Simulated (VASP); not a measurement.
# BeAu (P2_13) in VASP: single point with LDA

Aim: the single point of BeAu with LDA.

Everything below comes from runs of VASP 6.6.1. Logs are shortened: lines on timing, memory, paths and dates and some standing lists are left out, and cuts for length are marked.

## 1. The cell of the first run

Symmetry: P2_13, No. 198, cubic system. Conventional cell: a = 4.674 Å, b = 4.674 Å, c = 4.674 Å, α = 90.00°, β = 90.00°, γ = 90.00°. Be (site symmetry 3) has 7 Au at 2.47 to 2.53 Å and 6 Be at 2.88 Å within 3.3 Å. Within 3.3 Å of Au (site symmetry 3) lie 7 Be at 2.47 to 2.53 Å and 6 Au at 2.90 Å.

## 2. Single point, LDA

Input file POSCAR:

```
BeAu
1.0
    4.6740772539      0.0000000000      0.0000000000
    0.0000000000      4.6740772539      0.0000000000
    0.0000000000      0.0000000000      4.6740772539
Be Au
4 4
Direct
    0.1512920458      0.3487079542      0.6512920458
    0.3487079542      0.6512920458      0.1512920458
    0.6512920458      0.1512920458      0.3487079542
    0.8487079542      0.8487079542      0.8487079542
    0.8410643994      0.6589356006      0.3410643994
    0.6589356006      0.3410643994      0.8410643994
    0.3410643994      0.8410643994      0.6589356006
    0.1589356006      0.1589356006      0.1589356006
```

Input file INCAR.step1:

```
SYSTEM = BeAu
  ALGO = Normal
  EDIFF = 1E-6
  ENCUT = 520
  GGA = CA
  ISIF = 2
  ISMEAR = -1
  LASPH = .TRUE.
  LCHARG = .TRUE.
  LMAXMIX = 4
  LREAL = .FALSE.
  LWAVE = .FALSE.
  NBANDS = 36
  NELM = 100
  PREC = Accurate
  SIGMA = 1.0
```

Input file KPOINTS.step1:

```
k-points
0
G
  6 6 6
  0 0 0
```

Input file INCAR.step2:

```
SYSTEM = BeAu
  ALGO = Normal
  EDIFF = 1E-6
  ENCUT = 520
  GGA = CA
  ICHARG = 11
  ISIF = 2
  ISMEAR = -5
  LASPH = .TRUE.
  LCHARG = .FALSE.
  LMAXMIX = 4
  LORBIT = 11
  LREAL = .FALSE.
  LWAVE = .FALSE.
  NEDOS = 1001
  NELM = 100
  PREC = Accurate
  SIGMA = 1.0
```

Input file KPOINTS.step2:

```
k-points
0
G
  9 9 9
  0 0 0
```

Potentials or basis: VASP PAW LDA potentials, release 64 (Be, Au).

The run is started by

```
$ cat potpaw_LDA.64/Be/POTCAR potpaw_LDA.64/Au/POTCAR > POTCAR
$ cp INCAR.step1 INCAR
$ cp KPOINTS.step1 KPOINTS
$ mpirun -np 1 vasp_std > vasp.out
$ cp INCAR.step2 INCAR
$ cp KPOINTS.step2 KPOINTS
$ mpirun -np 1 vasp_std > vasp.out
```

OUTCAR:

```text
SYSTEM = BeAu
   EDIFF = 1E-6
   ENCUT = 520
   GGA = CA
   ICHARG = 11
   ISIF = 2
   ISMEAR = -5
   LASPH = .TRUE.
   LORBIT = 11
   LREAL = .FALSE.
   NELM = 100
   PREC = Accurate

 ion  position               nearest neighbor table
   1  0.151  0.349  0.651-   6 2.47   7 2.47   8 2.47   5 2.51   6 2.53   8 2.53   7 2.53
   2  0.349  0.651  0.151-   5 2.47   7 2.47   8 2.47   6 2.51   8 2.53   7 2.53   5 2.53
   3  0.651  0.151  0.349-   5 2.47   6 2.47   8 2.47   7 2.51   8 2.53   5 2.53   6 2.53
   4  0.849  0.849  0.849-   5 2.47   6 2.47   7 2.47   8 2.51   5 2.53   6 2.53   7 2.53
   5  0.841  0.659  0.341-   2 2.47   3 2.47   4 2.47   1 2.51   2 2.53   4 2.53   3 2.53   7 2.90
                             8 2.90   6 2.90   6 2.90   8 2.90   7 2.90
   6  0.659  0.341  0.841-   1 2.47   3 2.47   4 2.47   2 2.51   4 2.53   3 2.53   1 2.53   7 2.90
                             8 2.90   5 2.90   7 2.90   5 2.90   8 2.90
   7  0.341  0.841  0.659-   1 2.47   2 2.47   4 2.47   3 2.51   4 2.53   1 2.53   2 2.53   6 2.90
                             8 2.90   5 2.90   8 2.90   6 2.90   5 2.90
   8  0.159  0.159  0.159-   1 2.47   2 2.47   3 2.47   4 2.51   1 2.53   2 2.53   3 2.53   5 2.90
                             7 2.90   6 2.90   5 2.90   7 2.90   6 2.90

  LATTYP: Found a simple cubic cell.
 ALAT       =     4.6740772539

  Lattice vectors:

 A1 = (   4.6740772539,   0.0000000000,   0.0000000000)
 A2 = (   0.0000000000,   4.6740772539,   0.0000000000)
 A3 = (   0.0000000000,   0.0000000000,   4.6740772539)

Analysis of symmetry for initial positions (statically):
=====================================================================
 Subroutine PRICEL returns:
 Original cell was already a primitive cell.

 Routine SETGRP: Setting up the symmetry group for a
 simple cubic supercell.

 Subroutine GETGRP returns: Found 12 space group operations
 (whereof  3 operations were pure point group operations)
 out of a pool of 48 trial point group operations.

The static configuration has the point symmetry C_3 .
 The point group associated with its full space group is T   .

Analysis of symmetry for dynamics (positions and initial velocities):
=====================================================================
 Subroutine PRICEL returns:
 Original cell was already a primitive cell.

 Routine SETGRP: Setting up the symmetry group for a
 simple cubic supercell.

 Subroutine GETGRP returns: Found 12 space group operations
 (whereof  3 operations were pure point group operations)
 out of a pool of 48 trial point group operations.

The dynamic configuration has the point symmetry C_3 .
 The point group associated with its full space group is T   .

 Subroutine INISYM returns: Found 12 space group operations
 (whereof  3 operations are pure point group operations),
 and found     1 'primitive' translations

----------------------------------------------------------------------------------------

                                     Primitive cell

  volume of cell :     102.1146

  direct lattice vectors                    reciprocal lattice vectors
     4.674077254  0.000000000  0.000000000     0.213945972  0.000000000  0.000000000
     0.000000000  4.674077254  0.000000000     0.000000000  0.213945972  0.000000000
     0.000000000  0.000000000  4.674077254     0.000000000  0.000000000  0.213945972

  length of vectors
     4.674077254  4.674077254  4.674077254     0.213945972  0.213945972  0.213945972

  position of ions in fractional coordinates (direct lattice)
     0.151292046  0.348707954  0.651292046
     0.348707954  0.651292046  0.151292046
     0.651292046  0.151292046  0.348707954
     0.848707954  0.848707954  0.848707954
     0.841064399  0.658935601  0.341064399
     0.658935601  0.341064399  0.841064399
     0.341064399  0.841064399  0.658935601
     0.158935601  0.158935601  0.158935601

  ion indices of the primitive-cell ions
   primitive index   ion index
                 1           1
                 2           2
                 3           3
                 4           4
                 5           5
                 6           6
                 7           7
                 8           8

----------------------------------------------------------------------------------------

 KPOINTS: k-points

Automatic generation of k-mesh.
 Grid dimensions read from file:
 generate k-points for:    9    9    9

 Generating k-lattice:

  Cartesian coordinates                     Fractional coordinates (reciprocal lattice)
     0.023771775  0.000000000  0.000000000     0.111111111  0.000000000  0.000000000
     0.000000000  0.023771775  0.000000000     0.000000000  0.111111111  0.000000000
     0.000000000  0.000000000  0.023771775     0.000000000  0.000000000  0.111111111

  Length of vectors
     0.023771775  0.023771775  0.023771775

  Shift w.r.t. Gamma in fractional coordinates (k-lattice)
     0.000000000  0.000000000  0.000000000

 TETIRR: Found    652 inequivalent tetrahedra from     4374

 Subroutine IBZKPT returns following result:
 ===========================================

 Found     45 irreducible k-points:

 Following reciprocal coordinates:
            Coordinates               Weight
  0.000000  0.000000  0.000000      1.000000
  0.111111  0.000000  0.000000      6.000000
  0.222222  0.000000  0.000000      6.000000
  0.333333  0.000000  0.000000      6.000000
  0.444444  0.000000  0.000000      6.000000
  0.111111  0.111111  0.000000     12.000000
[... 16 lines left out ...]
  0.222222  0.111111  0.111111     24.000000
  0.333333  0.111111  0.111111     24.000000
 [... further k-points ...]
   k-points           NKPTS =     45   k-points in BZ     NKDIM =     45   number of bands    NBANDS=     31
   number of dos      NEDOS =   1001   number of ions     NIONS =      8
   total plane-waves  NPLWV =  46656
   dimension x,y,z NGX =    36 NGY =   36 NGZ =   36
   dimension x,y,z NGXF=    72 NGYF=   72 NGZF=   72
   ions per type =               4   4
   NGX,Y,Z   is equivalent  to a cutoff of  12.80, 12.80, 12.80 a.u.
   NGXF,Y,Z  is equivalent  to a cutoff of  25.61, 25.61, 25.61 a.u.
 SYSTEM =  BeAu
   PREC   = accura    normal or accurate (medium, high low for compatibility)
   ISTART =      0    job   : 0-new  1-cont  2-samecut
   ICHARG =     11    charge: 1-file 2-atom 10-const
   ISPIN  =      1    spin polarized calculation?
   LNONCOLLINEAR =      F non collinear calculations
   LSORBIT =      F    spin-orbit coupling
   LASPH  =      T    aspherical Exc in radial PAW
   ENCUT  =  520.0 eV  38.22 Ry    6.18 a.u.   8.69  8.69  8.69*2*pi/ulx,y,z
   NELM   =    100;   NELMIN=  2; NELMDL=  0     # of ELM steps
   EDIFF  = 0.1E-05   stopping-criterion for ELM
   LREAL  =      F    real-space projection
   EDIFFG = 0.1E-04   stopping-criterion for IOM
   NSW    =      0    number of steps for IOM
   IBRION =     -1    ionic relax: 0-MD 1-quasi-New 2-CG
   NFREE  =      0    steps in history (QN), initial steepest desc. (CG)
   ISIF   =      2    stress and relaxation
   ISYM   =      2    0-nonsym 1-usesym 2-fastsym
   POTIM  = 0.5000    time-step for ionic-motion
   TEBEG  =    0.0;   TEEND  =   0.0 temperature during run
   PSTRESS=    0.0 pullay stress
   NELECT =      52.0000    total number of electrons
   NUPDOWN=      -1.0000    fix difference up-down
   EMIN   =  10.00;   EMAX   =-10.00  energy-range for DOS
   EFERMI =   0.00;   METHOD = LEGACY
   ISMEAR =    -5;   SIGMA  =   1.00  broadening in eV -4-tet -1-fermi 0-gaus
   EFERMI_NEDOS =   21; number of points for ismear=-14 and -15
   IALGO  =     38    algorithm
   IMIX   =      4    mixing-type and parameters
     AMIX     =   0.40;   BMIX     =  1.00
     AMIX_MAG =   1.60;   BMIX_MAG =  1.00
  volume/ion in A,a.u.               =      12.76        86.14
  Fermi-wavevector in a.u.,A,eV,Ry     =   1.307314  2.470466 23.253323  1.709071
  Thomas-Fermi vector in A             =   2.438057
   LORBIT       =     11    0 simple, 1 ext, 2 COOP (PROOUT), +10 PAW based schemes
   GGA     = CA    functional components
   LHFCALC =     F    Hartree Fock is set to
   AEXX    =    0.0000 exact exchange contribution
   IVDW    =     0    specifies the selected vdW correction
   LEPSILON=     F    determine dielectric tensor
   LRPA    =     F    only Hartree local field effects (RPA)
 non-spin polarized calculation
 Fermi weights with tetrahedron method with Bloechl corrections
  energy-cutoff  :      520.00
  volume of cell :      102.11
 maximum number of plane-waves:      2777

 number of electron      52.0000016 magnetization

 Free energy of the ion-electron system (eV)
  ---------------------------------------------------
  ext. energy  EPLUGINS =         0.00000000
  ---------------------------------------------------
  free energy    TOTEN  =       -36.14862188 eV

  energy without entropy =      -36.14862188  energy(sigma->0) =      -36.14862188

 E-fermi :   8.7277     XC(G=0): -12.1019

 val. band max:        8.9117880176   @ k =   0.4444   0.4444   0.0000
 cond. band min:       8.2629979235   @ k =   0.0000   0.0000   0.0000
 fundamental gap:     -0.6487900941
 Fermi energy:         8.7276865570

 k-point     1 :       0.0000    0.0000    0.0000
  band No.  band energies     occupation
      1      -1.9401      2.00000
      2       1.3965      2.00000
      3       1.3965      2.00000
      4       1.3965      2.00000
      5       2.1380      2.00000
      6       2.1380      2.00000
[... 23 lines left out ...]
     30      13.4347      0.00000
     31      13.4349      0.00000

 k-point     2 :       0.1111    0.0000    0.0000
  band No.  band energies     occupation
      1      -1.8482      2.00000
      2       1.3474      2.00000
      3       1.4058      2.00000
      4       1.4102      2.00000
      5       2.0940      2.00000
      6       2.1105      2.00000
[... 23 lines left out ...]
     30      12.7122      0.00000
     31      13.1219      0.00000

 k-point     3 :       0.2222    0.0000    0.0000
  band No.  band energies     occupation
      1      -1.5759      2.00000
      2       1.1865      2.00000
      3       1.4093      2.00000
      4       1.4324      2.00000
      5       1.9580      2.00000
      6       2.0299      2.00000
[... 23 lines left out ...]
     30      12.1216      0.00000
     31      12.7220      0.00000

 k-point     4 :       0.3333    0.0000    0.0000
  band No.  band energies     occupation
      1      -1.1340      2.00000
      2       0.7740      2.00000
      3       1.4153      2.00000
      4       1.4293      2.00000
      5       1.8753      2.00000
      6       1.9884      2.00000
[... 635 lines left out ...]
     30      12.3396      0.00000
     31      13.4952      0.00000

 k-point    23 :       0.2222    0.1111    0.1111
  band No.  band energies     occupation
      1      -1.4030      2.00000
      2       1.2107      2.00000
      3       1.3682      2.00000
      4       1.4393      2.00000
      5       1.9700      2.00000
      6       2.1263      2.00000
[... 23 lines left out ...]
     30      12.2917      0.00000
     31      13.1836      0.00000

 k-point    24 :       0.3333    0.1111    0.1111
  band No.  band energies     occupation
      1      -0.9748      2.00000
      2       0.8266      2.00000
      3       1.3874      2.00000
      4       1.4726      2.00000
      5       1.8742      2.00000
      6       2.0363      2.00000
[... 23 lines left out ...]
     30      12.5404      0.00000
     31      12.9810      0.00000

 [... further k-points ...]

------------------------ aborting loop because EDIFF is reached ----------------------------------------

  FORCE on cell =-STRESS in cart. coord.  units (eV):
  Direction    XX          YY          ZZ          XY          YZ          ZX
  --------------------------------------------------------------------------------------
  -------------------------------------------------------------------------------------
  Total       -0.3326956     -0.3326956     -0.3326956      0.0000000     -0.0000000      0.0000000
  in kB       -5.2199933     -5.2199933     -5.2199933      0.0000000     -0.0000000      0.0000000
  external PRESSURE =      -5.2199933 kB  Pullay stress =       0.0000000 kB

 VOLUME and BASIS-vectors are now :
 -----------------------------------------------------------------------------
  energy-cutoff  :      520.00
  volume of cell :      102.11
      direct lattice vectors                 reciprocal lattice vectors
     4.674077254  0.000000000  0.000000000     0.213945972  0.000000000  0.000000000
     0.000000000  4.674077254  0.000000000     0.000000000  0.213945972  0.000000000
     0.000000000  0.000000000  4.674077254     0.000000000  0.000000000  0.213945972

 POSITION                                       TOTAL-FORCE (eV/Angst)
 -----------------------------------------------------------------------------------
      0.70715      1.62989      3.04419         0.067161     -0.067161      0.067161
      1.62989      3.04419      0.70715        -0.067161      0.067161      0.067161
      3.04419      0.70715      1.62989         0.067161      0.067161     -0.067161
      3.96693      3.96693      3.96693        -0.067161     -0.067161     -0.067161
      3.93120      3.07992      1.59416         0.122958     -0.122958      0.122958
      3.07992      1.59416      3.93120        -0.122958      0.122958      0.122958
      1.59416      3.93120      3.07992         0.122958      0.122958     -0.122958
      0.74288      0.74288      0.74288        -0.122958     -0.122958     -0.122958
 -----------------------------------------------------------------------------------
    total drift:                                0.000000      0.000000     -0.000000

  FREE ENERGIE OF THE ION-ELECTRON SYSTEM (eV)
  ---------------------------------------------------
  free  energy   TOTEN  =       -36.1486218778 eV

  energy  without entropy=      -36.1486218778  energy(sigma->0) =      -36.14862188

 total charge

# of ion       s       p       d       tot
------------------------------------------
    1        0.356   0.535   0.000   0.890
    2        0.356   0.535   0.000   0.890
    3        0.356   0.535   0.000   0.890
    4        0.356   0.535   0.000   0.890
    5        0.661   0.554   8.648   9.864
    6        0.661   0.554   8.648   9.864
    7        0.661   0.554   8.648   9.864
    8        0.661   0.554   8.648   9.864
--------------------------------------------------
tot          4.069   4.355  34.593  43.017
```

Run time: 59 s. Hardware: 1 thread of Intel Xeon 6975P-C (Granite Rapids), shared host; peak memory 0.23 GiB.

Results:

```yaml
Valence_electrons_inside_the_program's_atomic_spheres: Be 0.89; Au 9.86
```

Caveat: so wide a smearing shifts energies and pressures; spin-orbit coupling is left out, which moves the levels of the heavy elements; tetrahedron occupations give inexact forces and stress in metals.
